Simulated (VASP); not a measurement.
# HfRu (P4mm) in VASP: notebook

HfRu is run at these levels: PBEsol; tasks: single point.

All numbers are computed with VASP 6.6.1; they aren't measurements. Logs are shortened: lines on timing, memory, paths and dates and some standing lists are left out, and cuts for length are marked.

### 1 The cell of the first run

Symmetry: P4mm, No. 99, tetragonal system. Conventional cell: a = 3.225 Å, b = 3.225 Å, c = 3.225 Å, α = 90.00°, β = 90.00°, γ = 90.00°. Hf (site symmetry 4mm) has 8 Ru at 2.78 to 2.81 Å and 6 Hf at 3.23 Å within 3.7 Å. Within 3.7 Å of Ru (site symmetry 4mm) lie 8 Hf at 2.78 to 2.81 Å and 6 Ru at 3.22 to 3.23 Å.

### 2 Single point, PBEsol (all Ru atoms moved +0.025 Å, as atom 2 along Cartesian [1 0 0])

Contents of INCAR:

```
  ALGO = Fast
  EDIFF = 1E-7
  ENCUT = 520
  GGA = PS
  ISIF = 2
  ISMEAR = 0
  LASPH = T
  LCHARG = F
  LREAL = F
  LWAVE = F
  NBANDS = 19
  NELM = 80
  PREC = Accurate
  SIGMA = 0.15
```

Contents of KPOINTS:

```
k-points
0
Gamma
  14 14 14
```

Contents of POSCAR:

```
HfRu
1.0
    3.2250000000      0.0000000000      0.0000000000
    0.0000000000      3.2250000000      0.0000000000
    0.0000000000      0.0000000000      3.2250000000
Hf Ru
1 1
Direct
    0.0000000000      0.0000000000      0.0000000000
    0.5077519380      0.5000000000      0.5000000000
```

Potentials or basis: VASP PAW PBE potentials, release 64 (Hf_pv, Ru_pv).

The run is started by

```bash
$ cat potpaw_PBE.64/Hf_pv/POTCAR potpaw_PBE.64/Ru_pv/POTCAR > POTCAR
$ mpirun -np 1 vasp_std > vasp.out
```

OUTCAR:

```text
EDIFF = 1E-7
   ENCUT = 520
   GGA = PS
   ISIF = 2
   ISMEAR = 0
   LASPH = T
   LREAL = F
   NELM = 80
   PREC = Accurate

 ion  position               nearest neighbor table
   1  0.000  0.000  0.000-   2 2.78   2 2.78   2 2.78   2 2.78   2 2.81   2 2.81   2 2.81   2 2.81

   2  0.508  0.500  0.500-   1 2.78   1 2.78   1 2.78   1 2.78   1 2.81   1 2.81   1 2.81   1 2.81

  LATTYP: Found a simple cubic cell.
 ALAT       =     3.2250000000

  Lattice vectors:

 A1 = (   3.2250000000,   0.0000000000,   0.0000000000)
 A2 = (   0.0000000000,   3.2250000000,   0.0000000000)
 A3 = (   0.0000000000,   0.0000000000,   3.2250000000)

Analysis of symmetry for initial positions (statically):
=====================================================================
 Subroutine PRICEL returns:
 Original cell was already a primitive cell.

 Routine SETGRP: Setting up the symmetry group for a
 simple cubic supercell.

 Subroutine GETGRP returns: Found  8 space group operations
 (whereof  8 operations were pure point group operations)
 out of a pool of 48 trial point group operations.

The static configuration has the point symmetry C_4v.

Analysis of symmetry for dynamics (positions and initial velocities):
=====================================================================
 Subroutine PRICEL returns:
 Original cell was already a primitive cell.

 Routine SETGRP: Setting up the symmetry group for a
 simple cubic supercell.

 Subroutine GETGRP returns: Found  8 space group operations
 (whereof  8 operations were pure point group operations)
 out of a pool of 48 trial point group operations.

The dynamic configuration has the point symmetry C_4v.

 Subroutine INISYM returns: Found  8 space group operations
 (whereof  8 operations are pure point group operations),
 and found     1 'primitive' translations

----------------------------------------------------------------------------------------

                                     Primitive cell

  volume of cell :      33.5420

  direct lattice vectors                    reciprocal lattice vectors
     3.225000000  0.000000000  0.000000000     0.310077519  0.000000000  0.000000000
     0.000000000  3.225000000  0.000000000     0.000000000  0.310077519  0.000000000
     0.000000000  0.000000000  3.225000000     0.000000000  0.000000000  0.310077519

  length of vectors
     3.225000000  3.225000000  3.225000000     0.310077519  0.310077519  0.310077519

  position of ions in fractional coordinates (direct lattice)
     0.000000000  0.000000000  0.000000000
[... 73 lines left out ...]
   LNONCOLLINEAR =      F non collinear calculations
   LSORBIT =      F    spin-orbit coupling
   LASPH  =      T    aspherical Exc in radial PAW
   ENCUT  =  520.0 eV  38.22 Ry    6.18 a.u.   6.00  6.00  6.00*2*pi/ulx,y,z
   NELM   =     80;   NELMIN=  2; NELMDL= -5     # of ELM steps
   EDIFF  = 0.1E-06   stopping-criterion for ELM
   LREAL  =      F    real-space projection
   EDIFFG = 0.1E-05   stopping-criterion for IOM
   NSW    =      0    number of steps for IOM
   IBRION =     -1    ionic relax: 0-MD 1-quasi-New 2-CG
   NFREE  =      0    steps in history (QN), initial steepest desc. (CG)
   ISIF   =      2    stress and relaxation
   ISYM   =      2    0-nonsym 1-usesym 2-fastsym
   POTIM  = 0.5000    time-step for ionic-motion
   TEBEG  =    0.0;   TEEND  =   0.0 temperature during run
   PSTRESS=    0.0 pullay stress
   NELECT =      24.0000    total number of electrons
   NUPDOWN=      -1.0000    fix difference up-down
   EMIN   =  10.00;   EMAX   =-10.00  energy-range for DOS
   EFERMI =   0.00;   METHOD = LEGACY
   ISMEAR =     0;   SIGMA  =   0.15  broadening in eV -4-tet -1-fermi 0-gaus
   EFERMI_NEDOS =   21; number of points for ismear=-14 and -15
   IALGO  =     68    algorithm
   IMIX   =      4    mixing-type and parameters
     AMIX     =   0.40;   BMIX     =  1.00
     AMIX_MAG =   1.60;   BMIX_MAG =  1.00
  volume/ion in A,a.u.               =      16.77       113.18
  Fermi-wavevector in a.u.,A,eV,Ry     =   1.464251  2.767033 29.171312  2.144031
  Thomas-Fermi vector in A             =   2.580249
   LORBIT       =      0    0 simple, 1 ext, 2 COOP (PROOUT), +10 PAW based schemes
   GGA     = PS    functional components
   LHFCALC =     F    Hartree Fock is set to
   AEXX    =    0.0000 exact exchange contribution
   IVDW    =     0    specifies the selected vdW correction
   LEPSILON=     F    determine dielectric tensor
   LRPA    =     F    only Hartree local field effects (RPA)
 non-spin polarized calculation
 RMM-DIIS sequential band-by-band and
 Gauss-broadening in eV      SIGMA  =   0.15
  energy-cutoff  :      520.00
  volume of cell :       33.54
 maximum number of plane-waves:       922
 NGX is ok and might be reduce to    24
   NGX = 11   NGY = 11   NGZ = 11

 number of electron      24.0000002 magnetization

 Free energy of the ion-electron system (eV)
  ---------------------------------------------------
  ext. energy  EPLUGINS =         0.00000000
  ---------------------------------------------------
  free energy    TOTEN  =       -22.24303845 eV

  energy without entropy =      -22.23738389  energy(sigma->0) =      -22.24021117

 E-fermi :   8.5087     XC(G=0): -12.8927

 val. band max:        8.5059229328   @ k =   0.5000   0.5000   0.0714
 cond. band min:       8.5160108252   @ k =   0.1429   0.5000   0.5000
 fundamental gap:      0.0100878924
 Fermi energy:         8.5087077872

 k-point     1 :       0.0000    0.0000    0.0000
  band No.  band energies     occupation
      1     -34.0900      2.00000
      2     -34.0900      2.00000
      3     -34.0898      2.00000
      4     -21.9238      2.00000
      5     -21.9235      2.00000
      6     -21.9235      2.00000
[... 505 lines left out ...]
      6     -21.9163      2.00000
[... 11 lines left out ...]
     18      14.6271      0.00000
     19      21.1993      0.00000

 [... further k-points ...]
[... 5 lines left out ...]
  --------------------------------------------------------------------------------------
  -------------------------------------------------------------------------------------
  Total       -0.8723700     -0.8683472     -0.8683472     -0.0000000     -0.0000000     -0.0000000
  in kB      -41.6698683    -41.4777144    -41.4777144     -0.0000000     -0.0000000     -0.0000000
  external PRESSURE =     -41.5417657 kB  Pullay stress =       0.0000000 kB

 VOLUME and BASIS-vectors are now :
 -----------------------------------------------------------------------------
  energy-cutoff  :      520.00
  volume of cell :       33.54
      direct lattice vectors                 reciprocal lattice vectors
     3.225000000  0.000000000  0.000000000     0.310077519  0.000000000  0.000000000
     0.000000000  3.225000000  0.000000000     0.000000000  0.310077519  0.000000000
     0.000000000  0.000000000  3.225000000     0.000000000  0.000000000  0.310077519

 POSITION                                       TOTAL-FORCE (eV/Angst)
 -----------------------------------------------------------------------------------
      0.00000      0.00000      0.00000         0.156409      0.000000     -0.000000
      1.63750      1.61250      1.61250        -0.156409      0.000000      0.000000
 -----------------------------------------------------------------------------------
    total drift:                               -0.000315      0.000000      0.000000

  FREE ENERGIE OF THE ION-ELECTRON SYSTEM (eV)
  ---------------------------------------------------
  free  energy   TOTEN  =       -22.2430384526 eV

  energy  without entropy=      -22.2373838861  energy(sigma->0) =      -22.24021117
```

OSZICAR:

```text
N       E                     dE             d eps       ncg     rms          rms(c)
DAV:   1     0.164182556656E+03    0.16418E+03   -0.14250E+04 10952   0.129E+03
DAV:   2    -0.190257175216E+02   -0.18321E+03   -0.17901E+03 12090   0.362E+02
DAV:   3    -0.232240020833E+02   -0.41983E+01   -0.41689E+01 12795   0.506E+01
DAV:   4    -0.232570588078E+02   -0.33057E-01   -0.33043E-01 13215   0.454E+00
DAV:   5    -0.232575967471E+02   -0.53794E-03   -0.53780E-03 12925   0.499E-01    0.650E+01
RMM:   6    -0.225431310427E+02    0.71447E+00   -0.15517E+00 11020   0.945E+00    0.319E+01
RMM:   7    -0.229743564621E+02   -0.43123E+00   -0.16685E+00 14034   0.756E+00    0.235E+01
RMM:   8    -0.222490382984E+02    0.72532E+00   -0.11051E+00 11121   0.773E+00    0.365E+00
RMM:   9    -0.222434014279E+02    0.56369E-02   -0.48739E-02 11851   0.155E+00    0.313E+00
RMM:  10    -0.222429672306E+02    0.43420E-03   -0.66460E-03 12931   0.491E-01    0.196E-01
RMM:  11    -0.222430259268E+02   -0.58696E-04   -0.91996E-04 14081   0.178E-01    0.160E-01
RMM:  12    -0.222430420498E+02   -0.16123E-04   -0.18981E-04 14015   0.852E-02    0.710E-02
RMM:  13    -0.222430371839E+02    0.48659E-05   -0.51359E-05 12952   0.526E-02    0.632E-02
RMM:  14    -0.222430381651E+02   -0.98114E-06   -0.15951E-05 15927   0.218E-02    0.513E-03
RMM:  15    -0.222430383859E+02   -0.22086E-06   -0.19484E-06 15110   0.845E-03    0.879E-03
RMM:  16    -0.222430384526E+02   -0.66716E-07   -0.44627E-07 11479   0.434E-03
   1 F= -.22243038E+02 E0= -.22240211E+02  d E =-.565457E-02
```

Run time: 2.3 min. Hardware: 1 thread of Oxide Virtual Turin-like, shared host; peak memory 0.26 GiB.

What came out:

- Free energy: -22.2430 eV
- Pressure: -4.2 GPa
- Largest force: 0.156 eV/Å
- Band gap on the k mesh: zero (band 12 reaches 9.22 eV, above the bottom of band 13 at 7.57 eV)

Forces in eV/Å, atoms in the order of the input:
```
Hf   0.156  0.000  0.000
Ru  -0.156  0.000  0.000
```

Levels at points of the mesh, in eV from the Fermi level:
```tsv
k point	band 8	band 9	band 10	band 11	band 12	band 13	band 14	band 15	band 16	band 17
(0.00, 0.00, 0.00)	-5.01	-5.01	-1.66	-1.66	-1.66	2.07	2.08	5.70	5.70	5.70
(0.50, 0.00, 0.00)	-3.97	-3.33	-1.80	-1.80	-0.96	-0.94	1.14	1.45	1.45	4.16
(0.00, 0.50, 0.00)	-3.97	-3.32	-1.82	-1.81	-0.95	-0.94	1.14	1.46	1.46	4.16
(0.50, 0.50, 0.00)	-5.09	-3.20	-3.20	-0.01	0.70	1.21	1.23	2.85	5.68	5.68
(0.00, 0.50, 0.50)	-5.08	-3.20	-3.20	-0.01	0.71	1.22	1.22	2.84	5.67	5.67
(0.50, 0.50, 0.50)	-3.00	-3.00	-1.86	-1.86	-1.86	0.07	0.07	6.31	6.31	6.88
```

Caveat: the cell differs from its parent crystal (all Ru atoms moved +0.025 Å, as atom 2 along Cartesian [1 0 0]); the PAW data sets were made with another functional, which shifts forces and pressure a little; spin-orbit coupling is left out, which moves the levels of the heavy elements.

### 3 Single point, PBEsol (all Ru atoms moved +0.087 Å, as atom 2 along Cartesian [1 0 0])

Contents of INCAR:

```
  PREC = Accurate
  ENCUT = 520
  EDIFF = 1E-6
  ISMEAR = 0
  SIGMA = 0.15
  LREAL = F
  LASPH = T
  NELM = 80
  ALGO = Fast
  ISIF = 2
  LWAVE = F
  LCHARG = F
  GGA = PS
  NBANDS = 19
```

Contents of KPOINTS:

```
Automatic mesh
0
Gamma
  14 14 14
```

POSCAR: that of step 2 with these lines changed.

```diff
@@ -9,2 +9,2 @@
     0.0000000000      0.0000000000      0.0000000000
-    0.5077519380      0.5000000000      0.5000000000
+    0.5271317829      0.5000000000      0.5000000000
```

Potentials or basis: VASP PAW PBE potentials, release 64 (Hf_pv, Ru_pv).

The run is started by

```bash
$ cat potpaw_PBE.64/Hf_pv/POTCAR potpaw_PBE.64/Ru_pv/POTCAR > POTCAR
$ mpirun -np 1 vasp_std > vasp.out
```

OUTCAR:

```text
PREC = Accurate
   ENCUT = 520
   EDIFF = 1E-6
   ISMEAR = 0
   LREAL = F
   LASPH = T
   NELM = 80
   ISIF = 2
   GGA = PS

 ion  position               nearest neighbor table
   1  0.000  0.000  0.000-   2 2.74   2 2.74   2 2.74   2 2.74   2 2.84   2 2.84   2 2.84   2 2.84

   2  0.527  0.500  0.500-   1 2.74   1 2.74   1 2.74   1 2.74   1 2.84   1 2.84   1 2.84   1 2.84

  LATTYP: Found a simple cubic cell.
 ALAT       =     3.2250000000

  Lattice vectors:

[... 191 lines left out ...]
      3     -34.0889      2.00000
      4     -21.9252      2.00000
      5     -21.9214      2.00000
      6     -21.9214      2.00000
[... 505 lines left out ...]
      6     -21.9141      2.00000
[... 11 lines left out ...]
     18      14.6885      0.00000
     19      21.1800      0.00000

 [... further k-points ...]
[... 5 lines left out ...]
  --------------------------------------------------------------------------------------
  -------------------------------------------------------------------------------------
  Total       -0.8058482     -0.7579979     -0.7579979      0.0000000     -0.0000000      0.0000000
  in kB      -38.4923730    -36.2067403    -36.2067403      0.0000000     -0.0000000      0.0000000
  external PRESSURE =     -36.9686179 kB  Pullay stress =       0.0000000 kB

 VOLUME and BASIS-vectors are now :
 -----------------------------------------------------------------------------
  energy-cutoff  :      520.00
  volume of cell :       33.54
      direct lattice vectors                 reciprocal lattice vectors
     3.225000000  0.000000000  0.000000000     0.310077519  0.000000000  0.000000000
     0.000000000  3.225000000  0.000000000     0.000000000  0.310077519  0.000000000
     0.000000000  0.000000000  3.225000000     0.000000000  0.000000000  0.310077519

 POSITION                                       TOTAL-FORCE (eV/Angst)
 -----------------------------------------------------------------------------------
      0.00000      0.00000      0.00000         0.546401     -0.000000      0.000000
      1.70000      1.61250      1.61250        -0.546401      0.000000     -0.000000
 -----------------------------------------------------------------------------------
    total drift:                               -0.000585      0.000000      0.000001

  FREE ENERGIE OF THE ION-ELECTRON SYSTEM (eV)
  ---------------------------------------------------
  free  energy   TOTEN  =       -22.2210843770 eV

  energy  without entropy=      -22.2155548439  energy(sigma->0) =      -22.21831961
```

OSZICAR:

```text
N       E                     dE             d eps       ncg     rms          rms(c)
DAV:   1     0.164439789114E+03    0.16444E+03   -0.14249E+04 10952   0.129E+03
DAV:   2    -0.189946396770E+02   -0.18343E+03   -0.17922E+03 12047   0.362E+02
DAV:   3    -0.231965563241E+02   -0.42019E+01   -0.41701E+01 12924   0.506E+01
DAV:   4    -0.232295516463E+02   -0.32995E-01   -0.32982E-01 13123   0.452E+00
DAV:   5    -0.232300847347E+02   -0.53309E-03   -0.53303E-03 13083   0.499E-01    0.651E+01
RMM:   6    -0.225195496946E+02    0.71054E+00   -0.15346E+00 11023   0.941E+00    0.320E+01
RMM:   7    -0.229533977107E+02   -0.43385E+00   -0.16688E+00 14117   0.756E+00    0.234E+01
RMM:   8    -0.222271147449E+02    0.72628E+00   -0.11018E+00 11113   0.772E+00    0.363E+00
RMM:   9    -0.222214452115E+02    0.56695E-02   -0.49449E-02 11842   0.155E+00    0.311E+00
RMM:  10    -0.222210108178E+02    0.43439E-03   -0.64359E-03 12994   0.490E-01    0.187E-01
RMM:  11    -0.222210708652E+02   -0.60047E-04   -0.92373E-04 14206   0.181E-01    0.153E-01
RMM:  12    -0.222210867491E+02   -0.15884E-04   -0.18500E-04 14231   0.823E-02    0.664E-02
RMM:  13    -0.222210832683E+02    0.34808E-05   -0.46722E-05 13108   0.504E-02    0.648E-02
RMM:  14    -0.222210842190E+02   -0.95069E-06   -0.15602E-05 14375   0.221E-02    0.884E-03
RMM:  15    -0.222210843770E+02   -0.15799E-06   -0.18641E-06  9951   0.824E-03
   1 F= -.22221084E+02 E0= -.22218320E+02  d E =-.552953E-02
```

It took 2.3 min on 1 thread of Oxide Virtual Turin-like, shared host; peak memory 0.25 GiB.

Results:

| Item | Value |
| --- | --- |
| Free energy | -22.2211 eV |
| Pressure | -3.7 GPa |
| Largest force | 0.546 eV/Å |
| Band gap on the k mesh | zero (band 12 reaches 9.20 eV, above the bottom of band 13 at 7.61 eV) |

Forces in eV/Å, atoms in the order of the input:
```
Hf   0.546  0.000  0.000
Ru  -0.546  0.000  0.000
```

Stress tensor (GPa, compression positive):
```
-3.85  0.00  0.00
 0.00 -3.62  0.00
 0.00  0.00 -3.62
```

Levels at points of the mesh, in eV from the Fermi level:
| k point | band 9 | band 10 | band 11 | band 12 | band 13 | band 14 | band 15 | band 16 |
| --- | --- | --- | --- | --- | --- | --- | --- | --- |
| (0.00, 0.00, 0.00) | -5.00 | -1.69 | -1.65 | -1.65 | 2.00 | 2.10 | 5.65 | 5.65 |
| (0.50, 0.00, 0.00) | -3.39 | -1.81 | -1.81 | -0.98 | -0.90 | 1.11 | 1.45 | 1.45 |
| (0.00, 0.50, 0.00) | -3.36 | -1.98 | -1.83 | -0.99 | -0.78 | 1.13 | 1.51 | 1.51 |
| (0.50, 0.50, 0.00) | -3.21 | -3.21 | -0.02 | 0.64 | 1.18 | 1.30 | 2.90 | 5.67 |
| (0.00, 0.50, 0.50) | -3.18 | -3.18 | -0.02 | 0.68 | 1.22 | 1.22 | 2.79 | 5.56 |
| (0.50, 0.50, 0.50) | -3.00 | -1.86 | -1.85 | -1.85 | 0.06 | 0.06 | 6.30 | 6.30 |

Caveat: the cell differs from its parent crystal (all Ru atoms moved +0.087 Å, as atom 2 along Cartesian [1 0 0]); the PAW data sets were made with another functional, which shifts forces and pressure a little; spin-orbit coupling is left out, which moves the levels of the heavy elements.

(Part 1 of 3 ends here.)
